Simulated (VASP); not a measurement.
# Pt (C2/m) in VASP: single point with LDA

Aim: the single point of Pt with LDA.

All numbers are computed with VASP 6.6.1; they aren't measurements. Logs are shortened: lines on timing, memory, paths and dates and some standing lists are left out, and cuts for length are marked.

## (1) The cell of the first run

The typed cell holds 2 atoms: a = 2.681 Å, b = 2.709 Å, c = 4.729 Å, α = 89.97°, β = 90.00°, γ = 119.66°.

## (2) Single point, LDA (all atoms moved at random, sigma 0.25 Å a component, then relaxed in part)

Contents of INCAR:

```
PREC = Accurate
ENCUT = 520
EDIFF = 1E-7
ISMEAR = 0
SIGMA = 0.15
LREAL = False
LASPH = True
NELM = 80
ALGO = Fast
ISIF = 2
LWAVE = False
LCHARG = False
GGA = CA
NBANDS = 17
```

Contents of KPOINTS:

```
Automatic mesh
0
Gamma
  12 12 8
```

Contents of POSCAR:

```
Pt
1.0
    2.6809427368      0.0000179160     -0.0000406421
   -1.3404558527      2.3537342042      0.0007583195
   -0.0000702116      0.0014721707      4.7287498012
Pt
2
Direct
    0.7499997090      0.5000075395      0.7499989847
    0.2500002910      0.4999924605      0.2500010153
```

Potentials or basis: VASP PAW LDA potentials, release 64 (Pt).

Launch:

```sh
$ cat potpaw_LDA.64/Pt/POTCAR > POTCAR
$ mpirun -np 1 vasp_std > vasp.out
```

OUTCAR:

```text
PREC = Accurate
   ENCUT = 520
   EDIFF = 1E-7
   ISMEAR = 0
   LREAL = False
   LASPH = True
   NELM = 80
   ISIF = 2
   GGA = CA

 ion  position               nearest neighbor table
   1  0.750  0.500  0.750-   2 2.72   2 2.72   2 2.72   2 2.72   2 3.34   2 3.34   2 3.34   2 3.34

   2  0.250  0.500  0.250-   1 2.72   1 2.72   1 2.72   1 2.72   1 3.34   1 3.34   1 3.34   1 3.34

  LATTYP: Found a triclinic cell.
 ALAT       =     2.7086688930
 B/A-ratio  =     0.9897639184
 C/A-ratio  =     1.7457837106
 COS(alpha) =     0.0000300054
 COS(beta)  =     0.0005578367
 COS(gamma) =     0.4948704281

  Lattice vectors:

 A1 = (  -1.3404558527,   2.3537342042,   0.0007583195)
 A2 = (  -2.6809427368,  -0.0000179160,   0.0000406421)
 A3 = (  -0.0000702116,   0.0014721707,   4.7287498012)

Analysis of symmetry for initial positions (statically):
=====================================================================
 Subroutine PRICEL returns:
 Original cell was already a primitive cell.

 Routine SETGRP: Setting up the symmetry group for a
 triclinic supercell.

 Subroutine GETGRP returns: Found  2 space group operations
 (whereof  2 operations were pure point group operations)
 out of a pool of  2 trial point group operations.

The static configuration has the point symmetry S_2 .

Analysis of symmetry for dynamics (positions and initial velocities):
=====================================================================
 Subroutine PRICEL returns:
 Original cell was already a primitive cell.

 Routine SETGRP: Setting up the symmetry group for a
 triclinic supercell.

 Subroutine GETGRP returns: Found  2 space group operations
 (whereof  2 operations were pure point group operations)
 out of a pool of  2 trial point group operations.

The dynamic configuration has the point symmetry S_2 .

 Subroutine INISYM returns: Found  2 space group operations
 (whereof  2 operations are pure point group operations),
 and found     1 'primitive' translations

----------------------------------------------------------------------------------------

                                     Primitive cell

  volume of cell :      29.8396

  direct lattice vectors                    reciprocal lattice vectors
[... 77 lines left out ...]
 SYSTEM =  unknown system
   PREC   = accura    normal or accurate (medium, high low for compatibility)
   ISTART =      0    job   : 0-new  1-cont  2-samecut
   ICHARG =      2    charge: 1-file 2-atom 10-const
   ISPIN  =      1    spin polarized calculation?
   LNONCOLLINEAR =      F non collinear calculations
   LSORBIT =      F    spin-orbit coupling
   LASPH  =      T    aspherical Exc in radial PAW
   ENCUT  =  520.0 eV  38.22 Ry    6.18 a.u.   4.98  5.04  8.79*2*pi/ulx,y,z
   NELM   =     80;   NELMIN=  2; NELMDL= -5     # of ELM steps
   EDIFF  = 0.1E-06   stopping-criterion for ELM
   LREAL  =      F    real-space projection
   EDIFFG = 0.1E-05   stopping-criterion for IOM
   NSW    =      0    number of steps for IOM
   IBRION =     -1    ionic relax: 0-MD 1-quasi-New 2-CG
   NFREE  =      0    steps in history (QN), initial steepest desc. (CG)
   ISIF   =      2    stress and relaxation
   ISYM   =      2    0-nonsym 1-usesym 2-fastsym
   POTIM  = 0.5000    time-step for ionic-motion
   TEBEG  =    0.0;   TEEND  =   0.0 temperature during run
   PSTRESS=    0.0 pullay stress
   NELECT =      20.0000    total number of electrons
   NUPDOWN=      -1.0000    fix difference up-down
   EMIN   =  10.00;   EMAX   =-10.00  energy-range for DOS
   EFERMI =   0.00;   METHOD = LEGACY
   ISMEAR =     0;   SIGMA  =   0.15  broadening in eV -4-tet -1-fermi 0-gaus
   EFERMI_NEDOS =   21; number of points for ismear=-14 and -15
   IALGO  =     68    algorithm
   IMIX   =      4    mixing-type and parameters
     AMIX     =   0.40;   BMIX     =  1.00
     AMIX_MAG =   1.60;   BMIX_MAG =  1.00
  volume/ion in A,a.u.               =      14.92       100.68
  Fermi-wavevector in a.u.,A,eV,Ry     =   1.432695  2.707402 27.927537  2.052616
  Thomas-Fermi vector in A             =   2.552295
   LORBIT       =      0    0 simple, 1 ext, 2 COOP (PROOUT), +10 PAW based schemes
   GGA     = CA    functional components
   LHFCALC =     F    Hartree Fock is set to
   AEXX    =    0.0000 exact exchange contribution
   IVDW    =     0    specifies the selected vdW correction
   LEPSILON=     F    determine dielectric tensor
   LRPA    =     F    only Hartree local field effects (RPA)
 non-spin polarized calculation
 RMM-DIIS sequential band-by-band and
 Gauss-broadening in eV      SIGMA  =   0.15
  energy-cutoff  :      520.00
  volume of cell :       29.84
 maximum number of plane-waves:       828
   NGX =  9   NGY = 11   NGZ = 17

 number of electron      19.9999999 magnetization

 Free energy of the ion-electron system (eV)
  ---------------------------------------------------
  ext. energy  EPLUGINS =         0.00000000
  ---------------------------------------------------
  free energy    TOTEN  =       -15.00847960 eV

  energy without entropy =      -14.98489167  energy(sigma->0) =      -14.99668563

 E-fermi :  11.3203     XC(G=0): -13.7363

 val. band max:       11.3201821521   @ k =  -0.0000   0.5000   0.1250
 cond. band min:      11.3339507415   @ k =   0.3333   0.4167   0.5000
 fundamental gap:      0.0137685894
 Fermi energy:        11.3202852087

 k-point     1 :       0.0000    0.0000    0.0000
  band No.  band energies     occupation
      1       0.9855      2.00000
      2       3.6130      2.00000
      3       6.1243      2.00000
      4       7.4883      2.00000
      5       7.7970      2.00000
      6       7.9034      2.00000
[... 457 lines left out ...]
      4       6.1154      2.00000
      5       7.0354      2.00000
      6       7.8351      2.00000
[... 9 lines left out ...]
     16      23.9634      0.00000
     17      24.8235      0.00000

 [... further k-points ...]
[... 5 lines left out ...]
  --------------------------------------------------------------------------------------
  -------------------------------------------------------------------------------------
  Total        0.2053506      0.1112079      0.0957975     -0.0003113     -0.0001531      0.0006577
  in kB       11.0258907      5.9710860      5.1436540     -0.0167140     -0.0082197      0.0353117
  external PRESSURE =       7.3802102 kB  Pullay stress =       0.0000000 kB

 VOLUME and BASIS-vectors are now :
 -----------------------------------------------------------------------------
  energy-cutoff  :      520.00
  volume of cell :       29.84
      direct lattice vectors                 reciprocal lattice vectors
     2.680942737  0.000017916 -0.000040642     0.373001698  0.212425156 -0.000060595
    -1.340455853  2.353734204  0.000758319    -0.000002841  0.424855232 -0.000132267
    -0.000070212  0.001472171  4.728749801     0.000003206 -0.000066306  0.211472406

 POSITION                                       TOTAL-FORCE (eV/Angst)
 -----------------------------------------------------------------------------------
      1.34042      1.17800      3.54691         0.000072     -0.000036      0.000126
      0.00000      1.17722      1.18256        -0.000072      0.000036     -0.000126
 -----------------------------------------------------------------------------------
    total drift:                               -0.000000      0.000000     -0.000000

  FREE ENERGIE OF THE ION-ELECTRON SYSTEM (eV)
  ---------------------------------------------------
  free  energy   TOTEN  =       -15.0084795978 eV

  energy  without entropy=      -14.9848916662  energy(sigma->0) =      -14.99668563
```

OSZICAR:

```text
N       E                     dE             d eps       ncg     rms          rms(c)
DAV:   1     0.101176162105E+03    0.10118E+03   -0.10541E+04 19736   0.114E+03
DAV:   2    -0.140502297412E+02   -0.11523E+03   -0.10936E+03 21275   0.249E+02
DAV:   3    -0.159398908394E+02   -0.18897E+01   -0.18698E+01 23977   0.318E+01
[... 11 lines left out ...]
RMM:  15    -0.150084809270E+02    0.11511E-05   -0.16147E-07 15655   0.284E-03    0.418E-02
RMM:  16    -0.150084803834E+02    0.54368E-06   -0.71151E-08 12994   0.241E-03    0.315E-02
RMM:  17    -0.150084798036E+02    0.57982E-06   -0.64216E-08 13647   0.229E-03    0.159E-02
RMM:  18    -0.150084796256E+02    0.17796E-06   -0.33775E-08 12244   0.169E-03    0.588E-03
RMM:  19    -0.150084795978E+02    0.27799E-07   -0.10678E-08 11853   0.853E-04
   1 F= -.15008480E+02 E0= -.14996686E+02  d E =-.235879E-01
```

It took 2.3 min on 1 thread of Intel Xeon 6975P-C (Granite Rapids), shared host; peak memory 0.33 GiB.

Results:

- Free energy: -15.0085 eV
- Pressure: 0.7 GPa
- Band gap on the k mesh: zero (band 10 reaches 11.97 eV, above the bottom of band 11 at 9.98 eV)

Stress tensor (GPa, compression positive):
```
1.10 0.00 0.00
0.00 0.60 0.00
0.00 0.00 0.51
```

Levels at points of the mesh, in eV from the Fermi level:
```
           k point  band 8  band 9  band 10  band 11  band 12  band 13
(0.00, 0.00, 0.00)   -2.90   -1.58    -1.02    -0.36     0.64     5.25
(0.50, 0.00, 0.00)   -1.90    0.48     0.48     3.21     3.21     8.73
(0.50, 0.50, 0.00)   -1.90    0.48     0.48     3.21     3.21     8.73
(0.00, 0.50, 0.00)    0.22    0.25     0.65     0.79     5.35     5.43
(0.00, 0.00, 0.50)   -3.43   -1.36    -1.36    -1.02    -1.02    12.01
(0.50, 0.00, 0.50)    0.43    0.60     0.61     0.63     0.63     7.59
(0.50, 0.50, 0.50)    0.43    0.60     0.61     0.63     0.63     7.59
(0.00, 0.50, 0.50)   -2.10    0.45     0.45     3.34     3.34     5.30
```

Caveat: the cell differs from its parent crystal (all atoms moved at random, sigma 0.25 Å a component, then relaxed in part); spin-orbit coupling is left out, which moves the levels of the heavy elements.
